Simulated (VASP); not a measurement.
# Band-edge properties of Te2Mo, part 4 of 11

The runs below take Te2Mo at its given cell and follow the band edges through several levels. The start is a computed cell from the Materials Project.

VASP 6.6.1, plane waves and PAW; the level of theory is named at each step.

So far, least gap on mesh and path (eV): step 3 (bands on a dense mesh, LDA) 1.01; step 5 (bands with spin-orbit coupling, LDA, spin-orbit coupling) 0.880.

### 7. Dielectric tensor, Born charges and zone-centre modes

This step: LDA; plane waves and PAW (Te, Mo_sv) (VASP 6.6.1).

Perturbation theory gives the screening, the Born charges and the zone-centre modes; it wants a tight threshold.

INCAR reads:

```
SYSTEM = Te2Mo
PREC = Accurate
ENCUT = 400
EDIFF = 1E-08
NELM = 100
ISMEAR = 0
SIGMA = 0.02
LREAL = .FALSE.
ALGO = Normal
GGA = CA
NBANDS = 19
LORBIT = 11
LWAVE = .FALSE.
LCHARG = .FALSE.
KPAR = 4
IBRION = 8
LEPSILON = .TRUE.
```

POSCAR reads:

```
Te2Mo
1.0
    3.5602327790      0.0000000000      0.0000000000
   -1.7801163900      3.0832520300      0.0000000000
    0.0000000000      0.0000000000     17.5240580000
Te Mo
2 1
Direct
    0.3333333330      0.6666666670      0.8993648990
    0.3333333330      0.6666666670      0.1006351010
    0.0000000000      0.0000000000      0.0000000000
```

KPOINTS reads:

```
Automatic mesh
0
Gamma
12 12 4
0 0 0
```

PAW data sets: Te and Mo_sv (LDA family, release 64).

The run is started by

```
> mpirun -np 4 vasp_std
```

Output:

```text
[... set-up lines as in an earlier step ...]
 entering main loop
       N       E                     dE             d eps       ncg     rms          rms(c)
DAV:   1     0.117848210250E+03    0.11785E+03   -0.10388E+04  2974   0.902E+02
DAV:   2    -0.138036894749E+02   -0.13165E+03   -0.12878E+03  2889   0.214E+02
DAV:   3    -0.209623436604E+02   -0.71587E+01   -0.70819E+01  2849   0.429E+01
DAV:   4    -0.211455420165E+02   -0.18320E+00   -0.18303E+00  3166   0.686E+00
DAV:   5    -0.211472190492E+02   -0.16770E-02   -0.16770E-02  2849   0.709E-01    0.156E+01
DAV:   6    -0.207079600026E+02    0.43926E+00   -0.47023E+00  2327   0.132E+01    0.615E+00
DAV:   7    -0.206372972913E+02    0.70663E-01   -0.40797E+00  2412   0.107E+01    0.460E+00
DAV:   8    -0.204238749616E+02    0.21342E+00   -0.98270E-01  2433   0.565E+00    0.126E+00
DAV:   9    -0.204236804304E+02    0.19453E-03   -0.73785E-02  2676   0.149E+00    0.687E-01
DAV:  10    -0.204200879830E+02    0.35924E-02   -0.20473E-02  2431   0.925E-01    0.133E-01
DAV:  11    -0.204202608490E+02   -0.17287E-03   -0.74641E-04  2599   0.172E-01    0.760E-02
DAV:  12    -0.204204260340E+02   -0.16518E-03   -0.78771E-05  2545   0.466E-02    0.616E-02
DAV:  13    -0.204205981684E+02   -0.17213E-03   -0.45759E-04  2312   0.118E-01    0.555E-02
DAV:  14    -0.204206740703E+02   -0.75902E-04   -0.22859E-05  2598   0.227E-02    0.368E-02
DAV:  15    -0.204207547077E+02   -0.80637E-04   -0.54092E-05  2265   0.348E-02    0.553E-03
DAV:  16    -0.204207993281E+02   -0.44620E-04   -0.62528E-06  2583   0.785E-03    0.284E-03
DAV:  17    -0.204208586258E+02   -0.59298E-04   -0.39084E-06  2470   0.484E-03    0.437E-03
DAV:  18    -0.204209012049E+02   -0.42579E-04   -0.20761E-06  2493   0.383E-03    0.273E-03
DAV:  19    -0.204209094552E+02   -0.82503E-05   -0.27537E-07  2566   0.247E-03    0.359E-04
DAV:  20    -0.204209137470E+02   -0.42918E-05   -0.19029E-07  2292   0.134E-03    0.106E-03
DAV:  21    -0.204209143444E+02   -0.59740E-06   -0.17493E-08  2205   0.443E-04    0.402E-04
DAV:  22    -0.204209144326E+02   -0.88173E-07   -0.33716E-09  1796   0.310E-04    0.125E-04
DAV:  23    -0.204209144622E+02   -0.29603E-07   -0.11539E-09  1773   0.132E-04    0.352E-05
DAV:  24    -0.204209144636E+02   -0.13888E-08   -0.36745E-11  1439   0.405E-05
   1 F= -.20420914E+02 E0= -.20420914E+02  d E =-.604942E-98
 Linear response reoptimize wavefunctions to high precision
DAV:   1    -0.204209144637E+02   -0.15098E-09    0.54653E-13  1481   0.177E-05
DAV:   2    -0.204209144637E+02    0.10914E-10    0.15319E-11  1401   0.825E-06
 Linear response G [H, r] |phi>, progress :
  Direction:   1
       N       E                     dE             d eps       ncg     rms
RMM:   1    -0.144230494981E+03   -0.14423E+03   -0.11977E+01  3991   0.244E+02
RMM:   2    -0.136391921763E+03    0.78386E+01   -0.48023E+01  3521   0.379E+01
RMM:   3    -0.136839439715E+03   -0.44752E+00   -0.33970E+00  4033   0.974E+00
RMM:   4    -0.136860958854E+03   -0.21519E-01   -0.43079E-01  4287   0.266E+00
RMM:   5    -0.136859542543E+03    0.14163E-02   -0.26095E-02  4445   0.794E-01
RMM:   6    -0.136859677939E+03   -0.13540E-03   -0.45318E-03  4574   0.274E-01
RMM:   7    -0.136859657544E+03    0.20394E-04   -0.19349E-04  4545   0.541E-02
RMM:   8    -0.136859661555E+03   -0.40101E-05   -0.15046E-05  4541   0.194E-02
RMM:   9    -0.136859659855E+03    0.16999E-05   -0.94093E-05  4496   0.890E-03
RMM:  10    -0.136859659985E+03   -0.13035E-06   -0.65301E-05  4170   0.465E-03
RMM:  11    -0.136859659817E+03    0.16831E-06   -0.14292E-04  4056   0.384E-03
RMM:  12    -0.136859659781E+03    0.35437E-07   -0.41109E-05  3601   0.357E-03
RMM:  13    -0.136859659856E+03   -0.74439E-07   -0.17890E-05  3021   0.350E-03
RMM:  14    -0.136859659950E+03   -0.93894E-07   -0.51505E-05  2626   0.349E-03
RMM:  15    -0.136859659999E+03   -0.48982E-07   -0.80800E-05  2339   0.348E-03
 Linear response G [H, r] |phi>, progress :
  Direction:   2
       N       E                     dE             d eps       ncg     rms
RMM:   1    -0.147478492504E+03   -0.14748E+03   -0.10805E+02  4054   0.243E+02
RMM:   2    -0.144534418276E+03    0.29441E+01   -0.52359E+01  3484   0.375E+01
RMM:   3    -0.144937738858E+03   -0.40332E+00   -0.37192E+00  4022   0.965E+00
RMM:   4    -0.144956934689E+03   -0.19196E-01   -0.34660E-01  4254   0.242E+00
RMM:   5    -0.144956380000E+03    0.55469E-03   -0.20232E-02  4392   0.714E-01
RMM:   6    -0.144956613682E+03   -0.23368E-03   -0.39825E-03  4543   0.250E-01
RMM:   7    -0.144956524207E+03    0.89475E-04   -0.86051E-05  4527   0.505E-02
RMM:   8    -0.144956542896E+03   -0.18689E-04   -0.11947E-04  4551   0.187E-02
RMM:   9    -0.144956538069E+03    0.48269E-05   -0.27887E-04  4473   0.914E-03
RMM:  10    -0.144956538039E+03    0.30399E-07   -0.15652E-05  4192   0.512E-03
RMM:  11    -0.144956537443E+03    0.59581E-06   -0.83396E-06  4048   0.440E-03
RMM:  12    -0.144956537441E+03    0.23312E-08   -0.51706E-05  3655   0.416E-03
RMM:  13    -0.144956537347E+03    0.94007E-07   -0.25767E-05  3018   0.410E-03
RMM:  14    -0.144956537366E+03   -0.19460E-07   -0.50368E-05  2571   0.409E-03
 Linear response G [H, r] |phi>, progress :
  Direction:   3
       N       E                     dE             d eps       ncg     rms
RMM:   1    -0.148219592688E+03   -0.14822E+03    0.19205E+01  4037   0.250E+02
RMM:   2    -0.141119265128E+03    0.71003E+01   -0.48896E+01  3384   0.362E+01
RMM:   3    -0.141523438950E+03   -0.40417E+00   -0.44291E+00  3949   0.102E+01
RMM:   4    -0.141537687834E+03   -0.14249E-01   -0.43394E-01  4132   0.299E+00
RMM:   5    -0.141538132846E+03   -0.44501E-03   -0.39754E-02  4220   0.913E-01
RMM:   6    -0.141538410838E+03   -0.27799E-03   -0.69161E-03  4265   0.320E-01
RMM:   7    -0.141538377698E+03    0.33140E-04   -0.44368E-04  4298   0.679E-02
RMM:   8    -0.141538375091E+03    0.26068E-05   -0.12011E-04  4241   0.242E-02
RMM:   9    -0.141538375271E+03   -0.18020E-06   -0.20768E-04  4024   0.103E-02
RMM:  10    -0.141538375325E+03   -0.53659E-07   -0.12714E-04  3726   0.618E-03
RMM:  11    -0.141538375354E+03   -0.28695E-07   -0.75820E-05  3501   0.513E-03
RMM:  12    -0.141538375337E+03    0.16585E-07   -0.11091E-04  3187   0.481E-03
RMM:  13    -0.141538375396E+03   -0.58735E-07    0.55132E-05  2620   0.471E-03
RMM:  14    -0.141538375360E+03    0.36147E-07   -0.14089E-05  2326   0.469E-03
 Linear response to external field (no local field effect), progress :
  Direction:   1
       N       E                     dE             d eps       ncg     rms          rms(c)
RMM:   1    -0.374717378913E+01   -0.37472E+01   -0.24291E+01  5180   0.778E+00
[...]
RMM:  19    -0.307312871916E+00   -0.31760E-06    0.28965E-06  2806   0.174E-04    0.251E-05
RMM:  20    -0.307313636142E+00   -0.76423E-06    0.66984E-07  2495   0.146E-04    0.146E-05
RMM:  21    -0.307313131627E+00    0.50451E-06    0.98310E-07  2038   0.138E-04    0.266E-06
 change of polarisation eV/A/(eV/A) component  3 :     0.000     0.000     0.581
 dielectric tensor                  component  3 :     0.000     0.000     1.547
 Linear response DOF=           4
 Linear response progress:
  Degree of freedom:   1/  4
       N       E                     dE             d eps       ncg     rms          rms(c)
RMM:   1    -0.428276811983E-01   -0.42828E-01   -0.85540E-03 27598   0.980E-01
RMM:   2    -0.389577621665E-01    0.38699E-02   -0.41067E-03 18752   0.320E-01    0.788E-02
RMM:   3    -0.389989356947E-01   -0.41174E-04   -0.25335E-04 19149   0.805E-02    0.435E-02
RMM:   4    -0.389947003295E-01    0.42354E-05   -0.17291E-05 19814   0.246E-02    0.267E-02
RMM:   5    -0.389943697891E-01    0.33054E-06   -0.62716E-06 18722   0.157E-02    0.279E-03
RMM:   6    -0.389874870333E-01    0.68828E-05   -0.53340E-07 20043   0.425E-03    0.910E-04
RMM:   7    -0.389857571405E-01    0.17299E-05   -0.27841E-07 20883   0.114E-03    0.761E-04
RMM:   8    -0.389850246133E-01    0.73253E-06   -0.16256E-07 19871   0.332E-04    0.971E-05
RMM:   9    -0.389850544806E-01   -0.29867E-07   -0.62244E-08 20338   0.160E-04    0.396E-05
RMM:  10    -0.389850344368E-01    0.20044E-07   -0.21466E-08 19990   0.946E-05    0.275E-05
RMM:  11    -0.389850051951E-01    0.29242E-07   -0.27546E-08 20627   0.739E-05    0.273E-06
RMM:  12    -0.389849936899E-01    0.11505E-07   -0.18079E-08 22685   0.620E-05    0.181E-06
RMM:  13    -0.389850065118E-01   -0.12822E-07   -0.26227E-09 18126   0.574E-05    0.794E-07
RMM:  14    -0.389849927852E-01    0.13727E-07   -0.34417E-09 14257   0.567E-05    0.302E-07
RMM:  15    -0.389849960790E-01   -0.32938E-08   -0.87042E-09 12049   0.566E-05    0.175E-07
 first order change of Fermi-energy   0.26448E-04
 force on displaced ion       1 direction 1 :  -6.885   0.000  -0.000
 Born effective charge ion    1 direction 1 :   1.634   0.000  -0.000
 Linear response progress:
  Degree of freedom:   2/  4
       N       E                     dE             d eps       ncg     rms          rms(c)
RMM:   1    -0.870129077301E-01   -0.87013E-01    0.20470E-02  6443   0.111E+00
RMM:   2    -0.823214840084E-01    0.46914E-02   -0.58848E-03  4433   0.353E-01    0.189E-01
RMM:   3    -0.821806913601E-01    0.14079E-03   -0.93959E-04  4100   0.171E-01    0.170E-01
RMM:   4    -0.821162236564E-01    0.64468E-04   -0.16159E-04  4084   0.770E-02    0.112E-01
RMM:   5    -0.821188832051E-01   -0.26595E-05   -0.79716E-05  4063   0.555E-02    0.963E-02
RMM:   6    -0.820863043150E-01    0.32579E-04   -0.62205E-05  4071   0.504E-02    0.780E-03
RMM:   7    -0.820872444549E-01   -0.94014E-06   -0.54609E-06  4749   0.122E-02    0.680E-03
RMM:   8    -0.820860481901E-01    0.11963E-05   -0.58939E-07  4509   0.323E-03    0.117E-02
RMM:   9    -0.820913976772E-01   -0.53495E-05   -0.17865E-06  4272   0.506E-03    0.418E-03
RMM:  10    -0.820916132455E-01   -0.21557E-06   -0.49370E-07  4353   0.113E-03    0.328E-03
RMM:  11    -0.820929193549E-01   -0.13061E-05   -0.51515E-08  4194   0.622E-04    0.188E-03
RMM:  12    -0.820964747069E-01   -0.35554E-05   -0.17637E-07  4500   0.840E-04    0.137E-03
RMM:  13    -0.820971028086E-01   -0.62810E-06   -0.20054E-07  4582   0.406E-04    0.766E-04
RMM:  14    -0.820977488120E-01   -0.64600E-06   -0.12491E-07  4812   0.446E-04    0.485E-04
RMM:  15    -0.820978379607E-01   -0.89149E-07   -0.19003E-07  4660   0.228E-04    0.282E-04
RMM:  16    -0.820979664785E-01   -0.12852E-06   -0.11088E-07  5192   0.292E-04    0.580E-05
RMM:  17    -0.820979558376E-01    0.10641E-07   -0.96692E-08  4948   0.151E-04    0.851E-05
RMM:  18    -0.820979856272E-01   -0.29790E-07   -0.14679E-08  4863   0.119E-04    0.574E-05
RMM:  19    -0.820979848959E-01    0.73130E-09    0.38500E-08  4844   0.101E-04    0.283E-05
 first order change of Fermi-energy   0.15760E+02
 force on displaced ion       1 direction 3 :   0.000   0.000 -12.827
 Born effective charge ion    1 direction 3 :   0.000   0.000   0.138
 Linear response progress:
  Degree of freedom:   3/  4
       N       E                     dE             d eps       ncg     rms          rms(c)
RMM:   1    -0.860041852542E+00   -0.86004E+00    0.33988E-01  9064   0.264E+01
RMM:   2    -0.685357308010E+00    0.17468E+00   -0.29285E-01 12192   0.375E+00    0.130E-01
RMM:   3    -0.690600969739E+00   -0.52437E-02   -0.19357E-02 15244   0.823E-01    0.685E-02
RMM:   4    -0.690199427223E+00    0.40154E-03   -0.44861E-04 18077   0.144E-01    0.320E-02
RMM:   5    -0.690067129800E+00    0.13230E-03   -0.37019E-05 17801   0.365E-02    0.464E-03
RMM:   6    -0.690098108342E+00   -0.30979E-04   -0.43748E-06 18434   0.117E-02    0.145E-03
RMM:   7    -0.690113461702E+00   -0.15353E-04    0.38528E-06 18583   0.477E-03    0.813E-04
RMM:   8    -0.690119532980E+00   -0.60713E-05    0.14977E-06 17429   0.223E-03    0.413E-04
RMM:   9    -0.690122486342E+00   -0.29534E-05    0.90987E-07 18251   0.114E-03    0.517E-05
RMM:  10    -0.690122039813E+00    0.44653E-06    0.93639E-07 19152   0.579E-04    0.323E-05
RMM:  11    -0.690122443666E+00   -0.40385E-06    0.46774E-07 18207   0.357E-04    0.185E-05
RMM:  12    -0.690122930377E+00   -0.48671E-06    0.22743E-07 17573   0.264E-04    0.518E-06
RMM:  13    -0.690122822771E+00    0.10761E-06    0.11603E-07 18100   0.190E-04    0.506E-06
RMM:  14    -0.690122875345E+00   -0.52575E-07    0.60852E-08 18259   0.158E-04    0.342E-06
RMM:  15    -0.690122906713E+00   -0.31368E-07    0.36828E-08 19336   0.139E-04    0.255E-06
RMM:  16    -0.690122959809E+00   -0.53096E-07   -0.81026E-09 18086   0.130E-04    0.185E-06
RMM:  17    -0.690122952270E+00    0.75392E-08   -0.62210E-10 14909   0.123E-04    0.247E-06
 first order change of Fermi-energy   0.29428E-02
 force on displaced ion       3 direction 1 : -14.359  -0.001   0.000
 Born effective charge ion    3 direction 1 :  -3.270   0.001   0.000
 Linear response progress:
  Degree of freedom:   4/  4
       N       E                     dE             d eps       ncg     rms          rms(c)
RMM:   1    -0.991283777129E+00   -0.99128E+00    0.76540E-01  2965   0.268E+01
RMM:   2    -0.818477987154E+00    0.17281E+00   -0.29622E-01  3776   0.344E+00    0.146E-01
RMM:   3    -0.823574425533E+00   -0.50964E-02   -0.20253E-02  4267   0.769E-01    0.834E-02
RMM:   4    -0.822998232717E+00    0.57619E-03   -0.34393E-04  4842   0.129E-01    0.503E-02
RMM:   5    -0.822561540098E+00    0.43669E-03   -0.25750E-05  5031   0.406E-02    0.787E-03
RMM:   6    -0.822622459326E+00   -0.60919E-04   -0.10647E-05  4989   0.124E-02    0.427E-03
RMM:   7    -0.822634211498E+00   -0.11752E-04    0.10034E-05  5061   0.416E-03    0.231E-03
RMM:   8    -0.822637762375E+00   -0.35509E-05    0.32385E-06  4824   0.189E-03    0.925E-04
RMM:   9    -0.822636652994E+00    0.11094E-05    0.89786E-07  4781   0.130E-03    0.443E-04
RMM:  10    -0.822637002092E+00   -0.34910E-06    0.89325E-08  4969   0.647E-04    0.162E-04
RMM:  11    -0.822638151854E+00   -0.11498E-05    0.90418E-08  4737   0.694E-04    0.262E-04
RMM:  12    -0.822637900423E+00    0.25143E-06   -0.56035E-07  5039   0.345E-04    0.634E-05
RMM:  13    -0.822637713142E+00    0.18728E-06    0.84723E-08  5169   0.278E-04    0.412E-05
RMM:  14    -0.822637540691E+00    0.17245E-06   -0.26222E-07  5148   0.284E-04    0.536E-05
RMM:  15    -0.822637586830E+00   -0.46139E-07    0.10816E-08  5298   0.180E-04    0.209E-05
RMM:  16    -0.822637657129E+00   -0.70299E-07   -0.86735E-08  4942   0.162E-04    0.108E-05
RMM:  17    -0.822637649742E+00    0.73871E-08   -0.79632E-09  5272   0.143E-04    0.266E-06
 first order change of Fermi-energy   0.16015E+02
 force on displaced ion       3 direction 3 :   0.000   0.000 -22.314
 Born effective charge ion    3 direction 3 :  -0.000   0.000  -0.278
 Born effective charges drift removed
 Linear response finished
```

Run time: 13 min. Hardware: 4 MPI ranks of Intel Xeon Platinum 8488C (Sapphire Rapids), shared host; peak memory 6.1 GiB.

[end of part 4 of 11]

[Lines on the potential files, build, host, timing and source positions are cut from VASP's logs without a mark.]

[Logs are printed without paths, hosts, clocks, repeated set-up lines and the standing remarks that a program may print on its own settings, such as how far it seeks lower states.]

[Hosts, paths, dates, database ids (printed as entryN), source tags and the programs' standing remarks are cut or masked in the printed files.]

[In band tables of VASP the shares of atoms and orbitals are scaled to a sum of 1 inside the atoms' spheres.]
